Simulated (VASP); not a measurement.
# Ba5Ti4O12 in VASP: further runs

Ba5Ti4O12 is run at these levels: PBEsol; tasks: single point.

All numbers are computed with VASP 6.6.1; they aren't measurements. Logs are shortened: lines on timing, memory, paths and dates and some standing lists are left out, and cuts for length are marked.

### 1 The cell of the first run

The cell holds a slab with vacuum, 21 atoms: a = 6.933 Å, b = 5.695 Å, c = 18.725 Å, α = 90.00°, β = 90.00°, γ = 90.00°.

### 2 Single point, PBEsol

The input, INCAR:

```
PREC = Accurate
ENCUT = 520
EDIFF = 1E-7
ISMEAR = -1
SIGMA = 0.02
LREAL = Auto
LASPH = T
NELM = 60
ALGO = Normal
ISIF = 2
LWAVE = F
LCHARG = F
GGA = PS
NBANDS = 101
```

The input, KPOINTS:

```
Automatic mesh
0
Gamma
  1 2 1
```

The input, POSCAR:

```
Ba5Ti4O12
1.0
    6.9327230000      0.0000000000      0.0000000000
    0.0000000000      5.6946000000      0.0000000000
    0.0000000000      0.0000000000     18.7248160000
Ba Ti O
5 4 12
Direct
    0.0000000000      0.0000000000      0.0534050642
    0.6390851041      0.5097636357      0.1386235251
    0.3355391525      0.0143118042      0.2273774012
    1.0250084995      0.4829311980      0.3106091937
    0.5287532763      0.4157623011      0.4768377964
    0.5000055534      0.9830014400      0.0534050642
    0.1383294847      0.4980859059      0.1286047350
    0.8556233965      0.9793312963      0.2341117798
    0.5454710941      0.4784883925      0.3025023050
    0.6830072397     -0.0264636673      0.1168235779
    1.0215178076      0.7679380466      0.1733368168
    0.3365921298      0.7515716644      0.0958674307
    0.0000000000      0.5109928704      0.0534050642
    0.3284279496      0.2515716644      0.0979929522
    0.0131550042      0.2366979243      0.1744636636
    1.0157913420      0.0030730868      0.3096212000
    0.7247368747      0.4395392126      0.3780063847
    0.6692608373      0.7522389632      0.2589077511
    0.3403136113      0.4736592561      0.2307098772
    0.6477108634      0.2041934464      0.2554844865
    0.3506847165      0.4819478102      0.3750958087
```

Potentials or basis: VASP PAW PBE potentials, release 64 (Ba_sv, Ti_sv, O).

Started as:

```
> cat potpaw_PBE.64/Ba_sv/POTCAR potpaw_PBE.64/Ti_sv/POTCAR potpaw_PBE.64/O/POTCAR > POTCAR
> mpirun -np 1 vasp_std > vasp.out
```

OUTCAR:

```text
PREC = Accurate
   ENCUT = 520
   EDIFF = 1E-7
   ISMEAR = -1
   LREAL = Auto
   LASPH = T
   NELM = 60
   ISIF = 2
   GGA = PS

 ion  position               nearest neighbor table
   1  0.000  0.000  0.053-  10 2.50  11 2.61  15 2.64  13 2.78  14 2.82  12 2.84  13 2.91   7 3.31
                             7 3.33   6 3.47   6 3.47   8 3.53   3 4.00   2 4.07   2 4.15
   2  0.639  0.510  0.139-  12 2.63  18 2.65  10 2.69  19 2.70  14 2.72  20 2.80  13 2.97  10 3.10
                            15 3.10  11 3.10   9 3.14   6 3.28   7 3.47   7 3.48   6 3.53   8 3.55
   3  0.336  0.014  0.227-  20 2.48  19 2.62  16 2.70  15 2.75  14 2.77  11 2.78  18 2.82  12 2.88
                            19 3.08  10 3.18   9 3.33   8 3.34   6 3.46   7 3.59   8 3.61   9 3.66
   4  0.025  0.483  0.311-  17 2.45  21 2.56  19 2.65  16 2.73  15 2.91  16 2.96  11 3.04  18 3.06
                            20 3.23   9 3.33   8 3.38   8 3.41   7 3.50   9 3.61   3 3.77   3 4.03
   5  0.529  0.416  0.477-  17 2.30  21 2.30   9 3.29   4 4.66   4 4.69
   6  0.500  0.983  0.053-  10 1.74  12 1.91  14 2.11   2 3.28   3 3.46   1 3.47   1 3.47   2 3.53

   7  0.138  0.498  0.129-  13 1.71  15 1.93  11 1.93  14 2.01  12 2.09  19 2.37   1 3.31   1 3.33
                             2 3.47   2 3.48   4 3.50   3 3.59   3 3.73
   8  0.856  0.979  0.234-  16 1.80  18 1.89  20 1.97  11 2.02  15 2.14   3 3.34   4 3.38   4 3.41
                             1 3.53   2 3.55   3 3.61   2 3.82
   9  0.545  0.478  0.303-  17 1.90  21 1.92  20 1.93  19 1.96  18 1.96   2 3.14   5 3.29   4 3.33
                             3 3.33   4 3.61   3 3.66
  10  0.683  0.974  0.117-   6 1.74   1 2.50   2 2.69   2 3.10   3 3.18
  11  0.022  0.768  0.173-   7 1.93   8 2.02   1 2.61   3 2.78   4 3.04   2 3.10
  12  0.337  0.752  0.096-   6 1.91   7 2.09   2 2.63   1 2.84   3 2.88
  13  0.000  0.511  0.053-   7 1.71   1 2.78   1 2.91   2 2.97
  14  0.328  0.252  0.098-   7 2.01   6 2.11   2 2.72   3 2.77   1 2.82
  15  0.013  0.237  0.174-   7 1.93   8 2.14   1 2.64   3 2.75   4 2.91   2 3.10
  16  0.016  0.003  0.310-   8 1.80   3 2.70   4 2.73   4 2.96
  17  0.725  0.440  0.378-   9 1.90   5 2.30   4 2.45
  18  0.669  0.752  0.259-   8 1.89   9 1.96   2 2.65   3 2.82   4 3.06
  19  0.340  0.474  0.231-   9 1.96   7 2.37   3 2.62   4 2.65   2 2.70   3 3.08
  20  0.648  0.204  0.255-   9 1.93   8 1.97   3 2.48   2 2.80   4 3.23
  21  0.351  0.482  0.375-   9 1.92   5 2.30   4 2.56

  LATTYP: Found a simple orthorhombic cell.
 ALAT       =     5.6946000000
 B/A-ratio  =     1.2174205388
 C/A-ratio  =     3.2881705475

  Lattice vectors:

 A1 = (   0.0000000000,  -5.6946000000,   0.0000000000)
 A2 = (   6.9327230000,   0.0000000000,   0.0000000000)
 A3 = (   0.0000000000,   0.0000000000,  18.7248160000)

Analysis of symmetry for initial positions (statically):
=====================================================================
 Subroutine PRICEL returns:
 Original cell was already a primitive cell.

 Routine SETGRP: Setting up the symmetry group for a
 simple orthorhombic supercell.

 Subroutine GETGRP returns: Found  1 space group operations
 (whereof  1 operations were pure point group operations)
 out of a pool of  8 trial point group operations.

The static configuration has the point symmetry C_1 .

Analysis of symmetry for dynamics (positions and initial velocities):
=====================================================================
 Subroutine PRICEL returns:
 Original cell was already a primitive cell.

 Routine SETGRP: Setting up the symmetry group for a
 simple orthorhombic supercell.

 Subroutine GETGRP returns: Found  1 space group operations
 (whereof  1 operations were pure point group operations)
 out of a pool of  8 trial point group operations.

The dynamic configuration has the point symmetry C_1 .

 Subroutine INISYM returns: Found  1 space group operations
 (whereof  1 operations are pure point group operations),
 and found     1 'primitive' translations

----------------------------------------------------------------------------------------

                                     Primitive cell

  volume of cell :     739.2386

  direct lattice vectors                    reciprocal lattice vectors
     6.932723000  0.000000000  0.000000000     0.144243467  0.000000000  0.000000000
     0.000000000  5.694600000  0.000000000     0.000000000  0.175604959  0.000000000
     0.000000000  0.000000000 18.724816000     0.000000000  0.000000000  0.053405064

  length of vectors
     6.932723000  5.694600000 18.724816000     0.144243467  0.175604959  0.053405064

  position of ions in fractional coordinates (direct lattice)
     0.000000000  0.000000000  0.053405064
     0.639085104  0.509763636  0.138623525
     0.335539152  0.014311804  0.227377401
     0.025008499  0.482931198  0.310609194
     0.528753276  0.415762301  0.476837796
     0.500005553  0.983001440  0.053405064
[... 13 lines left out ...]
     0.647710863  0.204193446  0.255484487
     0.350684716  0.481947810  0.375095809

  ion indices of the primitive-cell ions
   primitive index   ion index
                 1           1
                 2           2
                 3           3
                 4           4
                 5           5
                 6           6
[... 13 lines left out ...]
                20          20
                21          21

----------------------------------------------------------------------------------------

 KPOINTS: Automatic mesh

Automatic generation of k-mesh.
 Grid dimensions read from file:
 generate k-points for:    1    2    1

 Generating k-lattice:

  Cartesian coordinates                     Fractional coordinates (reciprocal lattice)
     0.144243467  0.000000000  0.000000000     1.000000000  0.000000000  0.000000000
     0.000000000  0.087802480  0.000000000     0.000000000  0.500000000  0.000000000
     0.000000000  0.000000000  0.053405064     0.000000000  0.000000000  1.000000000

  Length of vectors
     0.144243467  0.087802480  0.053405064

  Shift w.r.t. Gamma in fractional coordinates (k-lattice)
     0.000000000  0.000000000  0.000000000

 Subroutine IBZKPT returns following result:
 ===========================================

 Found      2 irreducible k-points:

 Following reciprocal coordinates:
            Coordinates               Weight
  0.000000  0.000000  0.000000      1.000000
  0.000000  0.500000  0.000000      1.000000
   k-points           NKPTS =      2   k-points in BZ     NKDIM =      2   number of bands    NBANDS=    101
   number of dos      NEDOS =    301   number of ions     NIONS =     21
   total plane-waves  NPLWV = 317520
   dimension x,y,z NGX =    54 NGY =   42 NGZ =  140
   dimension x,y,z NGXF=   108 NGYF=   84 NGZF=  280
   ions per type =               5   4  12
   NGX,Y,Z   is equivalent  to a cutoff of  12.95, 12.26, 12.43 a.u.
   NGXF,Y,Z  is equivalent  to a cutoff of  25.90, 24.52, 24.86 a.u.
 SYSTEM =  unknown system
   PREC   = accura    normal or accurate (medium, high low for compatibility)
   ISTART =      0    job   : 0-new  1-cont  2-samecut
   ICHARG =      2    charge: 1-file 2-atom 10-const
   ISPIN  =      1    spin polarized calculation?
   LNONCOLLINEAR =      F non collinear calculations
   LSORBIT =      F    spin-orbit coupling
   LASPH  =      T    aspherical Exc in radial PAW
   ENCUT  =  520.0 eV  38.22 Ry    6.18 a.u.  12.89 10.59 34.82*2*pi/ulx,y,z
   NELM   =     60;   NELMIN=  2; NELMDL= -5     # of ELM steps
   EDIFF  = 0.1E-06   stopping-criterion for ELM
   LREAL  =      T    real-space projection
   EDIFFG = 0.1E-05   stopping-criterion for IOM
   NSW    =      0    number of steps for IOM
   IBRION =     -1    ionic relax: 0-MD 1-quasi-New 2-CG
   NFREE  =      0    steps in history (QN), initial steepest desc. (CG)
   ISIF   =      2    stress and relaxation
   ISYM   =      2    0-nonsym 1-usesym 2-fastsym
   POTIM  = 0.5000    time-step for ionic-motion
   TEBEG  =    0.0;   TEEND  =   0.0 temperature during run
   PSTRESS=    0.0 pullay stress
   NELECT =     170.0000    total number of electrons
   NUPDOWN=      -1.0000    fix difference up-down
   EMIN   =  10.00;   EMAX   =-10.00  energy-range for DOS
   EFERMI =   0.00;   METHOD = LEGACY
   ISMEAR =    -1;   SIGMA  =   0.02  broadening in eV -4-tet -1-fermi 0-gaus
   EFERMI_NEDOS =   21; number of points for ismear=-14 and -15
   IALGO  =     38    algorithm
   IMIX   =      4    mixing-type and parameters
     AMIX     =   0.40;   BMIX     =  1.00
     AMIX_MAG =   1.60;   BMIX_MAG =  1.00
  volume/ion in A,a.u.               =      35.20       237.55
  Fermi-wavevector in a.u.,A,eV,Ry     =   1.002989  1.895375 13.687289  1.005987
  Thomas-Fermi vector in A             =   2.135512
   LORBIT       =      0    0 simple, 1 ext, 2 COOP (PROOUT), +10 PAW based schemes
   GGA     = PS    functional components
   LHFCALC =     F    Hartree Fock is set to
   AEXX    =    0.0000 exact exchange contribution
   IVDW    =     0    specifies the selected vdW correction
   LEPSILON=     F    determine dielectric tensor
   LRPA    =     F    only Hartree local field effects (RPA)
 non-spin polarized calculation
  energy-cutoff  :      520.00
  volume of cell :      739.24
 maximum number of plane-waves:     19929
 NGX is ok and might be reduce to    50
   NGX = 25   NGY = 21   NGZ = 69

 number of electron     169.9999997 magnetization

 Free energy of the ion-electron system (eV)
  ---------------------------------------------------
  ext. energy  EPLUGINS =         0.00000000
  ---------------------------------------------------
  free energy    TOTEN  =      -162.32149733 eV

  energy without entropy =     -162.29394513  energy(sigma->0) =     -162.30772123

 E-fermi :   0.7100     XC(G=0):  -5.7627

 val. band max:        0.7027619392   @ k =   0.0000   0.0000   0.0000
 cond. band min:       0.7174732281   @ k =   0.0000   0.5000   0.0000
 fundamental gap:      0.0147112890
 Fermi energy:         0.7099634073

 k-point     1 :       0.0000    0.0000    0.0000
  band No.  band energies     occupation
      1     -57.7792      2.00000
      2     -57.5971      2.00000
      3     -57.2796      2.00000
      4     -57.1341      2.00000
      5     -34.5217      2.00000
      6     -34.2537      2.00000
[... 89 lines left out ...]
     96       2.2936      0.00000
     97       2.3642      0.00000

 k-point     2 :       0.0000    0.5000    0.0000
  band No.  band energies     occupation
      1     -57.7792      2.00000
      2     -57.5971      2.00000
      3     -57.2796      2.00000
      4     -57.1341      2.00000
      5     -34.5216      2.00000
      6     -34.2541      2.00000
[... 89 lines left out ...]
     96       2.2656      0.00000
     97       2.3904      0.00000
 [bands above 97 left out]

------------------------ aborting loop because EDIFF is reached ----------------------------------------

  FORCE on cell =-STRESS in cart. coord.  units (eV):
  Direction    XX          YY          ZZ          XY          YZ          ZX
  --------------------------------------------------------------------------------------
  -------------------------------------------------------------------------------------
  Total        5.7111755      0.5574468      3.2475497      1.3106730      0.6245563      3.0677836
  in kB       12.3780279      1.2081737      7.0385267      2.8406668      1.3536224      6.6489134
  external PRESSURE =       6.8749094 kB  Pullay stress =       0.0000000 kB

 VOLUME and BASIS-vectors are now :
 -----------------------------------------------------------------------------
  energy-cutoff  :      520.00
  volume of cell :      739.24
      direct lattice vectors                 reciprocal lattice vectors
     6.932723000  0.000000000  0.000000000     0.144243467  0.000000000  0.000000000
     0.000000000  5.694600000  0.000000000     0.000000000  0.175604959  0.000000000
     0.000000000  0.000000000 18.724816000     0.000000000  0.000000000  0.053405064

 POSITION                                       TOTAL-FORCE (eV/Angst)
 -----------------------------------------------------------------------------------
      0.00000      0.00000      1.00000         1.074936      0.132187     -0.930451
      4.43060      2.90290      2.59570         0.572831     -0.928414     -0.255183
      2.32620      0.08150      4.25760        -0.632857     -1.019060     -0.474560
      0.17338      2.75010      5.81610         0.609205      0.334272      0.261525
      3.66570      2.36760      8.92870         0.153227     -0.068657      0.660475
      3.46640      5.59780      1.00000        -4.052835      0.787399      3.394311
[... 13 lines left out ...]
      4.49040      1.16280      4.78390         1.227920      1.347416     -0.015666
      2.43120      2.74450      7.02360         0.229092     -0.011976     -0.950262
 -----------------------------------------------------------------------------------
    total drift:                                0.009727      0.020006      0.001865

  FREE ENERGIE OF THE ION-ELECTRON SYSTEM (eV)
  ---------------------------------------------------
  free  energy   TOTEN  =      -162.3214973252 eV

  energy  without entropy=     -162.2939451345  energy(sigma->0) =     -162.30772123
```

Run time: 8.7 min. Hardware: 1 thread of AMD EPYC 7R13 (Zen 3), shared host; peak memory 0.65 GiB.

Results:

```
Free energy            : -162.3215 eV
Largest force          : 5.345 eV/Å
Band gap on the k mesh : zero (bands 85 and 86 overlap by 0.01 eV)
```

Forces in eV/Å, atoms in the order of the input:
```
Ba   1.075  0.132 -0.930
Ba   0.573 -0.928 -0.255
Ba  -0.633 -1.019 -0.475
Ba   0.609  0.334  0.262
Ba   0.153 -0.069  0.660
Ti  -4.053  0.787  3.394
Ti   1.210 -0.556  1.237
Ti   1.087  1.037  0.660
Ti  -0.665  0.217  1.152
O   -0.275  0.288 -0.179
O   -1.092 -0.259  1.034
O    1.622  0.953 -1.905
O   -1.041 -0.117 -1.185
O    2.081 -1.457 -2.107
O   -1.266  0.405  0.621
O   -1.155 -0.402 -1.372
O   -0.410  0.109  0.192
O   -0.018 -1.384  0.238
O    0.739  0.592 -0.075
O    1.228  1.347 -0.016
O    0.229 -0.012 -0.950
```

Caveat: the k points lie up to 0.91 Å⁻¹ apart, too coarse for converged energies, forces and pressures; the atoms stand as in a frame of molecular dynamics; there is no dipole correction, which matters where the two faces differ; the PAW data sets were made with another functional, which shifts forces and pressure a little; spin-orbit coupling is left out, which moves the levels of the heavy elements; semilocal functionals often make such compounds metallic where correlation or magnetic order opens a gap, which also shifts bond lengths.

### 3 Single point, PBEsol

The input, INCAR:

```
SYSTEM = Ba5Ti4O12
PREC = Accurate
ENCUT = 520
EDIFF = 1E-6
ISMEAR = -1
SIGMA = 0.02
LREAL = Auto
LASPH = .TRUE.
NELM = 60
ALGO = Normal
ISIF = 2
LWAVE = .FALSE.
LCHARG = .FALSE.
GGA = PS
NBANDS = 101
```

The input, KPOINTS:

```
Automatic mesh
0
G
  1 2 1
  0 0 0
```

The input, POSCAR:

```
Ba5Ti4O12
1.0
    6.9327230000      0.0000000000      0.0000000000
    0.0000000000      5.6946000000      0.0000000000
    0.0000000000      0.0000000000     18.7248160000
Ba Ti O
5 4 12
Direct
    0.0000000000      0.0000000000      0.0534050642
    0.6456770305      0.4847926105      0.1334859579
    0.3319330658     -0.0108172655      0.2261757873
    1.0084349252      0.5149264215      0.3214611027
    0.5152088148      0.4416815931      0.4748564685
    0.5000055534      0.9830014400      0.0534050642
    0.1401469524      0.4938011449      0.1361081465
    0.8554791530      1.0101850876      0.2372466571
    0.5400331154      0.4917816879      0.3057439924
    0.6823437198     -0.0147332561      0.1181907475
    1.0046124733      0.7395427247      0.1815238131
    0.3365921298      0.7515716644      0.0958674307
    0.0000000000      0.5109928704      0.0534050642
    0.3284279496      0.2515716644      0.0979929522
   -0.0106307435      0.2472166614      0.1794410156
    1.0131084135      0.0130123275      0.3021605126
    0.7052063093      0.4942225968      0.3862254241
    0.6568414748      0.7766304920      0.2670573639
    0.3413810129      0.5130123275      0.2345123178
    0.6426046447      0.2460752292      0.2601360676
    0.3385249923      0.4368173357      0.3726979213
```

Potentials or basis: VASP PAW PBE potentials, release 64 (Ba_sv, Ti_sv, O).

Started as:

```
> cat potpaw_PBE.64/Ba_sv/POTCAR potpaw_PBE.64/Ti_sv/POTCAR potpaw_PBE.64/O/POTCAR > POTCAR
> mpirun -np 1 vasp_std > vasp.out
```

Run time: 7.6 min. Hardware: 1 thread of AMD EPYC 7R13 (Zen 3), shared host; peak memory 0.65 GiB.

The run converged. Its results:

| Property | Result |
| --- | --- |
| Free energy | -162.3377 eV |
| Largest force | 5.182 eV/Å |
| Band gap on the k mesh | zero (bands 85 and 86 overlap by 0.02 eV) |

Forces in eV/Å, atoms in the order of the input:
```
Ba   1.053 -0.225 -0.594
Ba   0.462  0.432  0.688
Ba   0.348  0.203 -0.253
Ba   0.951 -0.023 -0.606
Ba  -0.951 -0.417  2.830
Ti  -3.717  0.355  3.594
Ti  -0.182  0.347 -1.019
Ti  -2.940 -0.942 -2.913
Ti  -1.511  1.230 -0.059
O   -0.488  0.141 -0.454
O   -0.546  0.903  0.517
O    1.337  0.969 -1.647
O    0.197 -0.205  0.989
O    1.451 -1.580 -1.444
O   -0.085 -0.134  0.051
O    1.695  0.038  3.055
O    1.387  0.274 -0.537
O    0.584 -0.652 -0.231
O   -0.481  0.097 -1.015
O    1.667 -0.914 -0.671
O   -0.231  0.103 -0.280
```

Levels at points of the mesh, in eV from the Fermi level:
```csv
k point,band 83,band 84,band 85,band 86,band 87,band 88
"(0.00, 0.00, 0.00)",-2.34,-2.23,-0.29,-0.01,0.06,0.38
"(0.00, 0.50, 0.00)",-2.35,-2.24,0.01,0.29,0.47,0.66
```

Caveat: the k points lie up to 0.91 Å⁻¹ apart, too coarse for converged energies, forces and pressures; the atoms stand as in a frame of molecular dynamics; there is no dipole correction, which matters where the two faces differ; the PAW data sets were made with another functional, which shifts forces and pressure a little; spin-orbit coupling is left out, which moves the levels of the heavy elements; semilocal functionals often make such compounds metallic where correlation or magnetic order opens a gap, which also shifts bond lengths.

The gap in the log of VASP goes by the Fermi energy; the results here count the filled bands.